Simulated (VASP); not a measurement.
# Settings for WS₂: band structure

WS₂, sheet, 3 atoms in the cell. PBE; PAW potentials W_sv, S (PBE set). VASP 6.6.1.

Wanted: band energies at the path's corners within 0.02 eV; gap on the path within 0.01 eV.

What the run is for: bands; Accuracy asked: standard; Route: KPOINTS_OPT.

Caution: the series after EDIFF ran at its loose choice, so their scatter is partly unfinished convergence.

Band energies at the path's corners: the two highest filled and two next bands alone, counted from the valence top.

POSCAR:
```
WS2
1.0
    3.1800000000      0.0000000000      0.0000000000
   -1.5900000000     -2.7539607840      0.0000000000
    0.0000000000      0.0000000000    -19.1250000000
W S
1 2
Direct
    0.0000000000      0.0000000000      0.5000000000
    0.3333333334      0.6666666666      0.4183006536
    0.3333333334      0.6666666666      0.5816993464
```

The series start from Plane-wave cutoff (eV): 300; k-point mesh: 7 × 7 × 1; k points a path segment: 12; Electronic threshold (eV): 1e-6; Bands in all (NBANDS): 26; Highest l that the mixer handles (LMAXMIX): 4. Each series keeps the choices made before it, and each single choice may use up half of a tolerance.

## Plane-wave cutoff (eV)

| Plane-wave cutoff (eV) | Band energies at the path's corners, largest deviation (eV) | Gap on the path (eV) |
|---|---|---|
| 210 | 0.028 | 1.821 |
| 260 | 0.012 | 1.818 |
| 300 | 0.005 | 1.817 |
| 340 | 0.001 | 1.817 |
| 420 | 0.000 | 1.818 |
| 520 (reference) | 0.000 | 1.818 |

Chosen: 300, the loosest value from which every tighter one stays within half of the tolerance.

## k-point mesh

| k-point mesh | Band energies at the path's corners, largest deviation (eV) | Gap on the path (eV) |
|---|---|---|
| 3 × 3 × 1 | 0.079 | 1.792 |
| 4 × 4 × 1 | 0.014 | 1.820 |
| 5 × 5 × 1 | 0.003 | 1.817 |
| 7 × 7 × 1 | 0.001 | 1.817 |
| 8 × 8 × 1 | 0.000 | 1.817 |
| 10 × 10 × 1 | 0.000 | 1.817 |
| 13 × 13 × 1 (reference) | 0.000 | 1.817 |

Chosen: 5 × 5 × 1.

## k points a path segment

| k points a path segment | Band energies at the path's corners, largest deviation (eV) | Gap on the path (eV) | Time (s) |
|---|---|---|---|
| 5 | 0.000 | 1.817 | 26 |
| 8 | 0.000 | 1.817 | 37 |
| 12 | 0.000 | 1.817 | 52 |
| 20 | 0.000 | 1.817 | 81 |
| 32 (reference) | 0.000 | 1.817 | 118 |

Chosen: 5.

## Electronic threshold (eV)

| Electronic threshold (eV) | Band energies at the path's corners, largest deviation (eV) | Gap on the path (eV) | Time (s) |
|---|---|---|---|
| 0.001 | 0.004 | 1.816 | 17 |
| 0.0001 | 0.002 | 1.816 | 19 |
| 1e-5 | 0.000 | 1.817 | 23 |
| 1e-6 | 0.000 | 1.817 | 26 |
| 1e-7 (reference) | 0.000 | 1.817 | 28 |

Chosen: 0.001.

## Bands in all (NBANDS)

| Bands in all (NBANDS) | Band energies at the path's corners, largest deviation (eV) | Gap on the path (eV) | Time (s) |
|---|---|---|---|
| 15 | 0.103 | 1.815 | 11 |
| 16 | 0.117 | 1.816 | 11 |
| 17 | 0.004 | 1.817 | 12 |
| 19 | 0.002 | 1.817 | 13 |
| 26 | 0.002 | 1.816 | 17 |
| 36 (reference) | 0.000 | 1.816 | 22 |

Chosen: 17.

All of these runs have EDIFF = 0.001, as chosen above, so part of the differences may be unfinished self-consistency.

## Highest l that the mixer handles (LMAXMIX)

| Highest l that the mixer handles (LMAXMIX) | Band energies at the path's corners, largest deviation (eV) | Gap on the path (eV) | Time (s) |
|---|---|---|---|
| 4 | 0.000 | 1.817 | 12 |
| 2 | 0.001 | 1.816 | 12 |
| 6 | 0.000 | 1.817 | 14 |

Chosen: 4; no other choice that stays within half of the tolerance saves 30 % of the time.

## All choices together

| Input | Band energies at the path's corners, largest deviation (eV) | Gap on the path (eV) |
|---|---|---|
| the program's defaults (naive) | 0.015 | 1.818 |
| chosen settings | 0.009 | 1.817 |
| reference settings throughout | 0.000 | 1.817 |

The tolerance is met.

## The input

INCAR:
```
ALGO = Normal
DIPOL = 0.5 0.5 0.500
EDIFF = 0.001
EFERMI = MIDGAP
ENCUT = 300
GGA = PE
GGA_COMPAT = F
IDIPOL = 3
ISMEAR = 0
LASPH = T
LCHARG = F
LDIPOL = T
LMAXMIX = 4
LREAL = F
LWAVE = F
NBANDS = 17
NELM = 120
NELMDL = -8
PREC = Accurate
SIGMA = 0.03
```

KPOINTS:
```
Automatic mesh
0
Gamma
  5 5 1
  0 0 0
```

KPOINTS_OPT:
```
path GMKGALHA,LM,KH
5
line-mode
reciprocal
 0.0000000000  0.0000000000  0.0000000000  G
 0.5000000000  0.0000000000  0.0000000000  M

 0.5000000000  0.0000000000  0.0000000000  M
 0.3333333333  0.3333333333  0.0000000000  K

 0.3333333333  0.3333333333  0.0000000000  K
 0.0000000000  0.0000000000  0.0000000000  G

 0.0000000000  0.0000000000  0.0000000000  G
 0.0000000000  0.0000000000  0.5000000000  A

 0.0000000000  0.0000000000  0.5000000000  A
 0.5000000000  0.0000000000  0.5000000000  L

 0.5000000000  0.0000000000  0.5000000000  L
 0.3333333333  0.3333333333  0.5000000000  H

 0.3333333333  0.3333333333  0.5000000000  H
 0.0000000000  0.0000000000  0.5000000000  A

 0.5000000000  0.0000000000  0.5000000000  L
 0.5000000000  0.0000000000  0.0000000000  M

 0.3333333333  0.3333333333  0.0000000000  K
 0.3333333333  0.3333333333  0.5000000000  H
```

Commands:
```
cat potpaw_PBE.64/W_sv/POTCAR potpaw_PBE.64/S/POTCAR > POTCAR
mpirun -np 1 vasp_std > vasp.out
```

The naive input happens to agree within the tolerance here, in 21 s.

Limits: PBE gaps are mostly well below measured ones; spin-orbit coupling is off, though it shifts bands of the heavy elements by a tenth of an eV or more; 5 points a segment give these numbers, but are too few to draw the bands.

The chosen input took VASP 6.6.1 12 s on 1 core (Intel Xeon 6975P-C (Granite Rapids)), a shared host.

## An input that fails: fixed density asked without a density file (and a path of k points in place of the mesh)

VASP's message: ERROR: charge density could not be read from file CHGCAR for ICHARG>10.

Changes against the starting input:
```
- NELM = 120
+ NELM = 70
+ ICHARG = 11
```
